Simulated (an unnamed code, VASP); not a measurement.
# Cross-check of Ag2O (Pn-3m) between VASP and the unnamed code, part 2 of 2

Wanted: the spread between two codes on one cell, functional and k mesh. The cell is taken from a series of runs on this material, whose earlier steps may have relaxed, scaled, displaced or heated it; both programs get it as it stands.

VASP 6.6.1 and the unnamed code.

So far: Set-up; VASP: relaxation of cell and atoms, PBEsol.

### 3. The unnamed code: relaxation of cell and atoms, PBEsol

Level of this step: the unnamed code beside VASP: Kohn-Sham DFT, plane waves, PBEsol (unnamed code).

The unnamed code runs on its PAW soft_1 files.

The same cell, functional, mesh and smearing now go to the unnamed code.

input.yaml

```yaml
crystal:
  lattice:
    - [4.7539907, 0.0, 0.0]
    - [0.0, 4.7539907, 0.0]
    - [0.0, 0.0, 4.7539907]
  atoms:
    - { symbol: Ag, position: [0.25, 0.25, 0.75] }
    - { symbol: Ag, position: [0.75, 0.25, 0.25] }
    - { symbol: Ag, position: [0.25, 0.75, 0.25] }
    - { symbol: Ag, position: [0.75, 0.75, 0.75] }
    - { symbol: O, position: [0.0, 0.0, 0.0] }
    - { symbol: O, position: [0.5, 0.5, 0.5] }
basis:
  ecutwfc: 420
  xc_grid: 2
hamiltonian:
  xc: pbesol
  pseudopotentials: { kind: paw, paw: { folder: soft_1 }, xc_functional: pbe }
kpoints:
  mp_grid: { grid: [8, 8, 8] }
scf:
  occupations: { method: fermi_dirac, width: 0.05 }
  max_iter: 150
output:
  forces: true
  stress: true
relax:
  f_tol: 0.01
  max_steps: 60
  cell: {}
checkpoint:
  write: "../pbesol.run"
  compress: false
  write_wavefunctions: false
  write_every: 100000
```

On the command line:

```bash
$ dft run input.yaml --threads 4 --pin off --max-ram 7536MiB --backend cpu --events-out ev --progress --plain --runs-dir out
```

Numbers of over 12 decimals in the logs are rounded to 6 here.

The program printed:

```text
Engine: dft, aarch64-unknown-linux-gnu
Pseudopotentials: kind: paw
Pseudopotential: Ag, paw, valence charge 19, recommended cutoff 420 eV (normal), soft_1/Ag.paw
Pseudopotential: O, paw, valence charge 6, recommended cutoff 420 eV (normal), soft_1/O.paw
Functional definition: PBEsol
  exchange = pbesol_x
  correlation = pbesol_c
Crystal: 6 atoms, lattice volume = 107.442 Å³
Basis set: ecut = 420 eV, 2103 PW (Γ), exchange–correlation on 64×64×64 points (8 copies of the dense FFT grid, shifted against one another)
Bands: 53, of which v1, the nominal top of the filled ones, is band 44 counted from 1 (43 counted from 0)
Symmetry: 48 space group operations
Space group: Pn-3m (ITA 224), of the structure as read, at distance tolerance 4.8e-5 Å
k-points: 35 of 512
Non-local potential: Ag, projectors of the file, l = 0: 3, l = 1: 2, l = 2: 2, l = 3: 1
Non-local potential: O, projectors of the file, l = 0: 2, l = 1: 2, l = 2: 1
PAW form: soft (Blöchl's): semilocal exchange-correlation on the pseudo side does not see the compensation charge
PAW frozen core: Ag, regenerated for the run's functional, and the local potential with it (the file was generated under x = pbe(κ = 0.804, μ = 0.219515), c = pbe(β = 0.066725))
PAW frozen core: O, regenerated for the run's functional, and the local potential with it (the file was generated under x = pbe(κ = 0.804, μ = 0.219515), c = pbe(β = 0.066725))
PAW one-centre angular grid: Ag, 590 points (default); XC on 64 Gauss nodes
PAW one-centre angular grid: O, 110 points (default); XC on 64 Gauss nodes
Initial density: superposition of atomic densities (chi_scale 0.1, normalization cell, long waves kept (reshape's long-wave potential 0.00 eV rms))
Initial wavefunctions: pseudopotential atomic-orbital guess
Functional: x = pbesol(κ = 0.804, μ = 0.123457), c = pbesol(β = 0.046)
SCF iter   1: F=—  HF=-31206.944297 eV  |F-HF|=—  |Δ(HF+E_count)|=         —  Δρ=7.44e-2  dr2=5.10e0  ethr=3.10e-3  ⟨swp⟩=5.7  Hψ=5933  notcnv=0  defer=7
preconditioner: auto → Kerker (q_TF=auto, 2.639 Å⁻¹)  [metal: Δε(μ)=0.093 eV  Ē_g=9.887 eV  σ=0.050 eV  W_gap=0.43  n_scr=26 (ndim 8)  ℏωp=26.8 eV  f_vac=0.023  D(μ)=0.33/eV (n_scr^D=0)]
SCF iter   2: F=—  HF=-31205.998789 eV  |F-HF|=—  |Δ(HF+E_count)|=   9.46e-1  Δρ=2.06e-2  dr2=2.79e-1  ethr=3.10e-3  ⟨swp⟩=2.7  Hψ=3395  notcnv=0  defer=91
preconditioner: auto → Resta (q_TF=auto, 2.639 Å⁻¹)  ε∞=8.2  [insulator: Δε(μ)=0.169 eV  Ē_g=9.961 eV  σ=0.050 eV  W_gap=0.69  n_scr=26 (ndim 8)  ℏωp=26.8 eV  f_vac=0.026  D(μ)=0.21/eV (n_scr^D=0)  ε∞_Penn≈8.2]
SCF iter   3: F=—  HF=-31206.013020 eV  |F-HF|=—  |Δ(HF+E_count)|=   1.42e-2  Δρ=9.90e-3  dr2=7.72e-2  ethr=3.17e-4  ⟨swp⟩=2.1  Hψ=2628  notcnv=0  defer=91
SCF iter   4: F=—  HF=-31206.013658 eV  |F-HF|=—  |Δ(HF+E_count)|=   6.37e-4  Δρ=3.75e-3  dr2=1.65e-2  ethr=8.78e-5  ⟨swp⟩=2.7  Hψ=3182  notcnv=0  defer=91
SCF iter   5: F=—  HF=-31206.011068 eV  |F-HF|=—  |Δ(HF+E_count)|=   2.59e-3  Δρ=9.38e-4  dr2=1.61e-3  ethr=1.88e-5  ⟨swp⟩=2.4  Hψ=2847  notcnv=0  defer=91
SCF iter   6: F=—  HF=-31206.010953 eV  |F-HF|=—  |Δ(HF+E_count)|=   1.14e-4  Δρ=2.90e-4  dr2=7.14e-5  ethr=1.83e-6  ⟨swp⟩=2.1  Hψ=2707  notcnv=0  defer=91
SCF iter   7: F=—  HF=-31206.010835 eV  |F-HF|=—  |Δ(HF+E_count)|=   1.18e-4  Δρ=4.47e-5  dr2=2.20e-6  ethr=8.11e-8  ⟨swp⟩=2.0  Hψ=2757  notcnv=0  defer=91
SCF iter   8: F=—  HF=-31206.010836 eV  |F-HF|=—  |Δ(HF+E_count)|=   1.33e-6  Δρ=8.49e-6  dr2=1.01e-7  ethr=2.50e-9  ⟨swp⟩=2.0  Hψ=2556  notcnv=0  defer=91
SCF iter   9: F=-31206.010837 eV  HF=-31206.010837 eV  |F-HF|=2.33e-10  |Δ(HF+E_count)|=   7.95e-8  Δρ=2.98e-6  dr2=1.09e-8  ethr=1.14e-10  ⟨swp⟩=3.6  Hψ=5137  notcnv=0
SCF 1 converged in 9 iterations: F = -31206.010837 eV  dr2 = 1.09e-8
  greatest PAW one-centre occupation: 1.001 electrons in one spin orbital (limit 2), on the Ag atom at site 3 (counted from 0), in its partial waves of l = 0
relax step   1: F+E_penalty+E_count = -31206.01083652 eV  Δ(F+E_penalty+E_count) = +0.000e0 eV  max|allowed force component| = 1.927e-18 eV/Å  Δτ_max = 0.0000 Å  P = -2.382 GPa  Ω = 107.442 Å³  (9 SCF iters, dr2 threshold 1.00e-7 eV, accepted)
[...]
relax step   2: F+E_penalty+E_count = -31206.03660683 eV  Δ(F+E_penalty+E_count) = -2.577e-2 eV  max|allowed force component| = 3.315e-17 eV/Å  Δτ_max = 0.0000 Å  P = -0.476 GPa  Ω = 104.958 Å³  energy of the carried Pulay correction = +3.266e-3 eV  (6 SCF iters, dr2 threshold 6.00e-7 eV, accepted)
[...]
relax step   3: F+E_penalty+E_count = -31206.03825224 eV  Δ(F+E_penalty+E_count) = -1.645e-3 eV  max|allowed force component| = 8.095e-18 eV/Å  Δτ_max = 0.0000 Å  P = +0.030 GPa  Ω = 104.356 Å³  energy of the carried Pulay correction = +4.069e-3 eV  (5 SCF iters, dr2 threshold 5.65e-7 eV, accepted)
[...]
relax step   4: F+E_penalty+E_count = -31206.03464480 eV  Δ(F+E_penalty+E_count) = +3.607e-3 eV  max|allowed force component| = 1.041e-17 eV/Å  Δτ_max = 0.0000 Å  P = -0.019 GPa  Ω = 104.356 Å³  stress off target by 1.90e-2 GPa  SCF on the basis re-selected at this cell (its energy is not comparable with the rows above)  (7 SCF iters)
basis re-selected at this cell: Δ(F+E_penalty+E_count) = +3.607e-3 eV, ΔP = -0.049 GPa vs the last step (what re-selecting the basis moved, of the pressure what is left beyond the Pulay correction that the steps carried, after the strain that the cell walked since its last selection, with what the two solves' SCF thresholds leave and, on support functions, any second-order correction that the steps lacked; it is no m [...]
SCF converged after 7 iterations
Free energy (F): -31206.034645 eV
Harris-Foulkes:  -31206.034645 eV  (|F-HF|=1.09e-11)
Internal energy: -31206.032724 eV  (E = F + TS)
E sigma→0 (E₀):  -31206.033685 eV
Entropy (-TS):   -0.001921 eV (-0.320 meV/atom)
Fermi energy:    10.926021 eV
--- Per-component energies (eV) ---
  E_band       = -1341.487986
  E_kinetic    = 2202.099144
  E_local      = -11151.308828  (includes V_loc(G=0)·N_el)
  E_nonlocal   = 248.260761
  E_hartree    = 5211.918194
  E_xc         = -766.890570
  E_vxc        = -975.953596  (∫ρ·V_xc dr)
  E_paw        = -15866.969025  (= ΣΔE_a)
  E_vpaw       = -2088.425259  (= ΣTr[D̂ρ^β])
  E_aug_tail   = 0.003155  (compensation charges beyond the density's cutoff)
  E_ewald      = -11084.507091
  E_core_change = 1.361536  (= ΣΔE_core)
  E_smearing   = -0.001921  (= −TS)
  E_closure    = 0.000000  (closes the sum)
  Σ components = -31206.034645   (vs F -31206.034645, Δ=0.00e0)
--- Forces (eV/Å), atoms counted from 1 ---
  atom   1  Ag    -0.00000000    -0.00000000     0.00000000
  atom   2  Ag     0.00000000     0.00000000     0.00000000
  atom   3  Ag     0.00000000    -0.00000000     0.00000000
  atom   4  Ag    -0.00000000    -0.00000000    -0.00000000
  atom   5  O     -0.00000000    -0.00000000    -0.00000000
  atom   6  O      0.00000000     0.00000000     0.00000000
  max |Σ_I F_I| component: 6.94e-18 eV/Å
--- Stress (GPa, compression-positive) ---
       -0.018983      -0.000000       0.000000
       -0.000000      -0.018983       0.000000
        0.000000       0.000000      -0.018983
  P = ⅓ Tr σ = -0.0190 GPa (-0.190 kbar)
--- Relaxed structure (3 steps of the walk, 3 accepted, 1 SCFs on fresh bases) ---
  F+E_penalty+E_count = -31206.03464480 eV   max|allowed force component| = 1.041e-17 eV/Å   (the final SCF, on the basis selected at the relaxed cell)
  cell:  # Å, volume = 104.3555 Å³
    - [4.708022, 0, 0]
    - [0, 4.708022, 0]
    - [0, 0, 4.708022]
  atoms:
    - { symbol: Ag, position: [0.25, 0.25, 0.750000] }
    - { symbol: Ag, position: [0.750000, 0.25, 0.25] }
    - { symbol: Ag, position: [0.25, 0.750000, 0.25] }
    - { symbol: Ag, position: [0.750000, 0.750000, 0.750000] }
    - { symbol: O, position: [0, 0, 0] }
    - { symbol: O, position: [0.5, 0.5, 0.5] }
```

Elapsed: 17 s, on 4 threads of Arm Neoverse N1, shared host; peak memory 0.5 GiB.

### 4. Differences

Known differences besides the potentials themselves: the data sets hold 88 valence electrons in the unnamed code (on its PAW soft_1 files) and 56 in VASP; the cutoff is 420 eV in the unnamed code and 600 eV in VASP; the unnamed code makes its cores anew for this functional, VASP keeps those of its PBE data sets; the unnamed code adds a Pulay correction to the stress that steers its cell, VASP none. Total energies have different zeros and are not compared.

The two programs side by side:

| quantity | unnamed code | VASP | difference |
| --- | --- | --- | --- |
| volume (Å³) | 104.36 | 103.98 | +0.36 % |
| edge a after relaxation, in the typed setting (Å) | 4.708 | 4.702 | +0.12 % |

Our record labels this cell a metal in the unnamed code alone; each run is judged by its own test, so with a small gap or wide smearing the label says little about the levels.

### 5. Outcome

- difference in volume (relaxation of cell and atoms, PBEsol): 0.36 %

The difference in volume is 0.36 % (relaxation of cell and atoms, PBEsol), within the 1.2 % picked in this series as the mark of a large difference, as far as the stopping tolerances let one tell. The data sets hold unlike numbers of valence electrons (88 in the unnamed code and 56 in VASP), so part of the differences may come from the potentials. Such differences can come from data sets, numerical settings and the points named under the comparisons, not from the functional's error against experiment.

[Lines on the potential files, build, host, timing and source positions are cut from VASP's logs without a mark.]

[Logs are printed without paths, hosts, clocks, repeated set-up lines and the standing remarks that a program may print on its own settings, such as how far it seeks lower states.]

[Hosts, paths, dates, database ids (printed as entryN), source tags and the programs' standing remarks are cut or masked in the printed files.]

[VASP runs that did not converge can be left out without a line of their own.]
